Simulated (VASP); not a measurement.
# Na3BrO (Pm-3m) in VASP: elastic constants with PBEsol

Aim: the elastic constants of Na3BrO with PBEsol.

Program: VASP 6.6.1. These are calculated values, not measurements. Logs are shortened: lines on timing, memory, paths and dates and some standing lists are left out, and cuts for length are marked.

## (1) The structure

It takes space group Pm-3m (No. 221, cubic). The conventional cell has a = 4.542 Å, b = 4.542 Å, c = 4.542 Å, α = 90.00°, β = 90.00°, γ = 90.00°. Na (site symmetry 4/mmm) has 2 O at 2.27 Å as nearest neighbours. Br (site symmetry m-3m) has 12 Na at 3.21 Å as nearest neighbours. Around O (site symmetry m-3m) lie 6 Na at 2.27 Å.

The cell comes from a database or a generator and needn't be the stable form of this composition.

## (2) Elastic constants, PBEsol

The input, INCAR:

```
PREC = Accurate
ENCUT = 600
EDIFF = 1E-8
ISMEAR = -1
SIGMA = 0.05
LREAL = F
LASPH = T
NELM = 100
ALGO = Normal
ISIF = 3
LWAVE = F
LCHARG = F
GGA = PS
NBANDS = 25
IBRION = 6
NFREE = 2
POTIM = 0.015
NSW = 1
```

The input, KPOINTS:

```
regular mesh
0
Gamma
  5 5 5
```

The input, POSCAR:

```
Na3BrO
1.0
    4.5420406003      0.0000000000      0.0000000000
    0.0000000000      4.5420406003      0.0000000000
    0.0000000000      0.0000000000      4.5420406003
Na Br O
3 1 1
Direct
    0.0000000000      0.5000000000      0.5000000000
    0.5000000000      0.0000000000      0.5000000000
    0.5000000000      0.5000000000      0.0000000000
    0.0000000000      0.0000000000      0.0000000000
    0.5000000000      0.5000000000      0.5000000000
```

Potentials or basis: VASP PAW PBE potentials, release 64 (Na_pv, Br, O).

Launch:

```bash
> cat potpaw_PBE.64/Na_pv/POTCAR potpaw_PBE.64/Br/POTCAR potpaw_PBE.64/O/POTCAR > POTCAR
> mpirun -np 1 vasp_std > vasp.out
```

OUTCAR:

```text
PREC = Accurate
   ENCUT = 600
   EDIFF = 1E-8
   ISMEAR = -1
   LREAL = F
   LASPH = T
   NELM = 100
   ISIF = 3
   GGA = PS
   IBRION = 6
   NFREE = 2
   POTIM = 0.015
   NSW = 1

 ion  position               nearest neighbor table
   1  0.000  0.500  0.500-   5 2.27   5 2.27
   2  0.500  0.000  0.500-   5 2.27   5 2.27
   3  0.500  0.500  0.000-   5 2.27   5 2.27
   4  0.000  0.000  0.000-
   5  0.500  0.500  0.500-   1 2.27   2 2.27   3 2.27   3 2.27   2 2.27   1 2.27

  LATTYP: Found a simple cubic cell.
 ALAT       =     4.5420406003

  Lattice vectors:

 A1 = (   4.5420406003,   0.0000000000,   0.0000000000)
 A2 = (   0.0000000000,   4.5420406003,   0.0000000000)
 A3 = (   0.0000000000,   0.0000000000,   4.5420406003)

Analysis of symmetry for initial positions (statically):
=====================================================================
 Subroutine PRICEL returns:
 Original cell was already a primitive cell.

 Routine SETGRP: Setting up the symmetry group for a
 simple cubic supercell.

 Subroutine GETGRP returns: Found 48 space group operations
 (whereof 48 operations were pure point group operations)
 out of a pool of 48 trial point group operations.

The static configuration has the point symmetry O_h .

Analysis of symmetry for dynamics (positions and initial velocities):
=====================================================================
 Subroutine PRICEL returns:
 Original cell was already a primitive cell.

 Routine SETGRP: Setting up the symmetry group for a
 simple cubic supercell.

 Subroutine GETGRP returns: Found 48 space group operations
 (whereof 48 operations were pure point group operations)
 out of a pool of 48 trial point group operations.

The dynamic configuration has the point symmetry O_h .

 Subroutine INISYM returns: Found 48 space group operations
 (whereof 48 operations are pure point group operations),
 and found     1 'primitive' translations

----------------------------------------------------------------------------------------

                                     Primitive cell

  volume of cell :      93.7029

  direct lattice vectors                    reciprocal lattice vectors
     4.542040600  0.000000000  0.000000000     0.220165359  0.000000000  0.000000000
     0.000000000  4.542040600  0.000000000     0.000000000  0.220165359  0.000000000
     0.000000000  0.000000000  4.542040600     0.000000000  0.000000000  0.220165359

  length of vectors
     4.542040600  4.542040600  4.542040600     0.220165359  0.220165359  0.220165359

  position of ions in fractional coordinates (direct lattice)
     0.000000000  0.500000000  0.500000000
     0.500000000  0.000000000  0.500000000
     0.500000000  0.500000000  0.000000000
     0.000000000  0.000000000  0.000000000
     0.500000000  0.500000000  0.500000000

  ion indices of the primitive-cell ions
   primitive index   ion index
                 1           1
                 2           2
                 3           3
                 4           4
                 5           5

----------------------------------------------------------------------------------------

 KPOINTS: regular mesh

Automatic generation of k-mesh.
 Grid dimensions read from file:
 generate k-points for:    5    5    5

 Generating k-lattice:

  Cartesian coordinates                     Fractional coordinates (reciprocal lattice)
     0.044033072  0.000000000  0.000000000     0.200000000  0.000000000  0.000000000
     0.000000000  0.044033072  0.000000000     0.000000000  0.200000000  0.000000000
     0.000000000  0.000000000  0.044033072     0.000000000  0.000000000  0.200000000

  Length of vectors
     0.044033072  0.044033072  0.044033072

  Shift w.r.t. Gamma in fractional coordinates (k-lattice)
     0.000000000  0.000000000  0.000000000

 Subroutine IBZKPT returns following result:
 ===========================================

 Found     10 irreducible k-points:

 Following reciprocal coordinates:
            Coordinates               Weight
  0.000000  0.000000  0.000000      1.000000
  0.200000  0.000000  0.000000      6.000000
  0.400000  0.000000  0.000000      6.000000
[... 26 lines left out ...]
   LREAL  =      F    real-space projection
   EDIFFG = 0.1E-06   stopping-criterion for IOM
   NSW    =     97    number of steps for IOM
   IBRION =      6    ionic relax: 0-MD 1-quasi-New 2-CG
   NFREE  =      2    steps in history (QN), initial steepest desc. (CG)
   ISIF   =      3    stress and relaxation
   ISYM   =      2    0-nonsym 1-usesym 2-fastsym
   POTIM  = 0.0150    time-step for ionic-motion
   TEBEG  =    0.0;   TEEND  =   0.0 temperature during run
   PSTRESS=    0.0 pullay stress
   NELECT =      34.0000    total number of electrons
   NUPDOWN=      -1.0000    fix difference up-down
   EMIN   =  10.00;   EMAX   =-10.00  energy-range for DOS
   EFERMI =   0.00;   METHOD = LEGACY
   ISMEAR =    -1;   SIGMA  =   0.05  broadening in eV -4-tet -1-fermi 0-gaus
   EFERMI_NEDOS =   21; number of points for ismear=-14 and -15
   IALGO  =     38    algorithm
   IMIX   =      4    mixing-type and parameters
     AMIX     =   0.40;   BMIX     =  1.00
     AMIX_MAG =   1.60;   BMIX_MAG =  1.00
  volume/ion in A,a.u.               =      18.74       126.47
  Fermi-wavevector in a.u.,A,eV,Ry     =   1.167661  2.206559 18.550623  1.363432
  Thomas-Fermi vector in A             =   2.304158
   LORBIT       =      0    0 simple, 1 ext, 2 COOP (PROOUT), +10 PAW based schemes
   GGA     = PS    functional components
   LHFCALC =     F    Hartree Fock is set to
   AEXX    =    0.0000 exact exchange contribution
   IVDW    =     0    specifies the selected vdW correction
   LEPSILON=     F    determine dielectric tensor
   LRPA    =     F    only Hartree local field effects (RPA)
 finite differences with symmetry
 non-spin polarized calculation
  energy-cutoff  :      600.00
  volume of cell :       93.70
 maximum number of plane-waves:      3145
   NGX = 19   NGY = 19   NGZ = 19

--------------------------------------- Ionic step        1  -------------------------------------------

 number of electron      33.9999945 magnetization

 Free energy of the ion-electron system (eV)
  ---------------------------------------------------
  ext. energy  EPLUGINS =         0.00000000
  ---------------------------------------------------
  free energy    TOTEN  =       -18.18172231 eV

  energy without entropy =      -18.18172230  energy(sigma->0) =      -18.18172230

------------------------ aborting loop because EDIFF is reached ----------------------------------------

  FORCE on cell =-STRESS in cart. coord.  units (eV):
  Direction    XX          YY          ZZ          XY          YZ          ZX
  --------------------------------------------------------------------------------------
  -------------------------------------------------------------------------------------
  Total        0.0677923      0.0677923      0.0677923      0.0000000      0.0000000      0.0000000
  in kB        1.1591462      1.1591462      1.1591462      0.0000000      0.0000000      0.0000000
  external PRESSURE =       1.1591462 kB  Pullay stress =       0.0000000 kB
[... 98 lines left out ...]
  FREE ENERGIE OF THE ION-ELECTRON SYSTEM (eV)
  ---------------------------------------------------
  free  energy   TOTEN  =       -18.1758365628 eV

  energy  without entropy=      -18.1758365624  energy(sigma->0) =      -18.17583656

[... ionic steps 4 to 18 ...]

--------------------------------------- Ionic step       19  -------------------------------------------

 number of electron      33.9999945 magnetization

------------------------ aborting loop because EDIFF is reached ----------------------------------------
[... 73 lines left out ...]
--------------------------------------- Ionic step       21  -------------------------------------------

 number of electron      33.9999943 magnetization

 Free energy of the ion-electron system (eV)
  ---------------------------------------------------
  ext. energy  EPLUGINS =         0.00000000
  ---------------------------------------------------
  free energy    TOTEN  =       -18.18106856 eV

  energy without entropy =      -18.18106856  energy(sigma->0) =      -18.18106856

 E-fermi :   1.9553     XC(G=0):  -8.6488

 val. band max:        0.9340510283   @ k =   0.0000   0.0000   0.0000
 cond. band min:       2.8531605291   @ k =   0.0000   0.0000   0.0000
 fundamental gap:      1.9191095008
 Fermi energy:         1.9552895245

 k-point     1 :       0.0000    0.0000    0.0000
  band No.  band energies     occupation
      1     -21.1696      2.00000
      2     -21.1693      2.00000
      3     -21.1693      2.00000
      4     -21.1345      2.00000
      5     -21.1343      2.00000
      6     -21.1343      2.00000
[... 525 lines left out ...]
  FREE ENERGIE OF THE ION-ELECTRON SYSTEM (eV)
  ---------------------------------------------------
  free  energy   TOTEN  =       -18.1810685642 eV

  energy  without entropy=      -18.1810685636  energy(sigma->0) =      -18.18106856

 INTERNAL STRAIN TENSORS FROM STRAINED CELLS
 ============================================

 INTERNAL STRAIN TENSOR FOR ION    1 for displacements in x,y,z  (eV/Angst):
          X           Y           Z          XY          YZ          ZX
  --------------------------------------------------------------------------------
  x     0.00000     0.00000     0.00000     0.00000     0.00000     0.00000
  y     0.00000     0.00000     0.00000    -0.00000     0.00000     0.00000
  z     0.00000     0.00000     0.00000     0.00000     0.00000     0.00000

 INTERNAL STRAIN TENSORS FROM DISPLACED ATOMS
 ============================================

 INTERNAL STRAIN TENSOR FOR ION    1 for displacements in x,y,z  (eV/Angst):
          X           Y           Z          XY          YZ          ZX
  --------------------------------------------------------------------------------
  x     0.00000     0.00000     0.00000     0.00000     0.00000     0.00000
  y     0.00000     0.00000     0.00000     0.00000     0.00000     0.00000
  z     0.00000     0.00000     0.00000     0.00000     0.00000     0.00000

 INTERNAL STRAIN TENSOR FOR ION    5 for displacements in x,y,z  (eV/Angst):
          X           Y           Z          XY          YZ          ZX
  --------------------------------------------------------------------------------
  x     0.00000     0.00000     0.00000     0.00000     0.00000     0.00000
  y     0.00000     0.00000     0.00000     0.00000     0.00000     0.00000
  z     0.00000     0.00000     0.00000     0.00000     0.00000     0.00000

 Eigenvectors and eigenvalues of the dynamical matrix
 ----------------------------------------------------

   1 f  =   11.297311 THz    70.983096 2PiTHz  376.837721 cm-1    46.721902 meV
             X         Y         Z           dx          dy          dz
      0.000000  2.271020  2.271020     0.000000   -0.000000    0.008585
      2.271020  0.000000  2.271020     0.000000   -0.000000    0.008585
      2.271020  2.271020  0.000000     0.000000   -0.000000   -0.617371
      0.000000  0.000000  0.000000     0.000000   -0.000000   -0.028759
      2.271020  2.271020  2.271020    -0.000000    0.000000    0.786053
[... 105 lines left out ...]
  15 f/i=    0.025183 THz     0.158232 2PiTHz    0.840028 cm-1     0.104150 meV
             X         Y         Z           dx          dy          dz
      0.000000  2.271020  2.271020     0.363837    0.075614    0.049033
      2.271020  0.000000  2.271020     0.366491    0.075067    0.049033
      2.271020  2.271020  0.000000     0.366491    0.075614    0.048678
      0.000000  0.000000  0.000000     0.671251    0.138493    0.089807
      2.271020  2.271020  2.271020     0.302314    0.062373    0.040447

--------------------------------------------------------------------------------------------------------

 ELASTIC MODULI CONTR FROM IONIC RELAXATION (kBar)
 Direction    XX          YY          ZZ          XY          YZ          ZX
 --------------------------------------------------------------------------------
 XX           0.0000      0.0000      0.0000      0.0000      0.0000      0.0000
 YY           0.0000      0.0000      0.0000      0.0000      0.0000      0.0000
 ZZ           0.0000      0.0000      0.0000      0.0000      0.0000      0.0000
 XY           0.0000      0.0000      0.0000      0.0000      0.0000      0.0000
 YZ           0.0000      0.0000      0.0000      0.0000      0.0000      0.0000
 ZX           0.0000      0.0000      0.0000      0.0000      0.0000      0.0000
 --------------------------------------------------------------------------------

 TOTAL ELASTIC MODULI (kBar)
 Direction    XX          YY          ZZ          XY          YZ          ZX
 --------------------------------------------------------------------------------
 XX         704.4633    162.5422    162.5422      0.0000      0.0000      0.0000
 YY         162.5422    704.4633    162.5422      0.0000      0.0000     -0.0000
 ZZ         162.5422    162.5422    704.4633     -0.0000     -0.0000     -0.0000
 XY           0.0000      0.0000     -0.0000    214.3925      0.0000      0.0000
 YZ           0.0000      0.0000     -0.0000      0.0000    214.3925      0.0000
 ZX           0.0000     -0.0000     -0.0000      0.0000      0.0000    214.3925
 --------------------------------------------------------------------------------
```

It took 6.1 min on 1 thread of Intel Xeon 6975P-C (Granite Rapids), shared host; peak memory 0.31 GiB.

Results:

```yaml
Elastic_constants_C11_C12_C44: 70, 16, 21 GPa
Voigt_bulk_modulus: 34 GPa
Highest_phonon_frequency_at_Γ_LO-TO_splitting_left_out: 377 cm⁻¹
```

Phonon frequencies in cm⁻¹ (negative: imaginary):
```csv
q point,frequencies
"(0.000, 0.000, 0.000)",-1 -1 -1 88 88 88 109 109 109 209 209 209 377 377 377
```

Elastic tensor in Voigt notation (GPa, in the Cartesian axes of the cell as first typed):
```
70 16 16  0  0  0
16 70 16  0  0  0
16 16 70  0  0  0
 0  0  0 21  0  0
 0  0  0  0 21  0
 0  0  0  0  0 21
```

Clamped-ion elastic tensor (GPa):
```
70 16 16  0  0  0
16 70 16  0  0  0
16 16 70  0  0  0
 0  0  0 21  0  0
 0  0  0  0 21  0
 0  0  0  0  0 21
```

Caveat: the PAW data sets were made with another functional, which shifts forces and pressure a little.
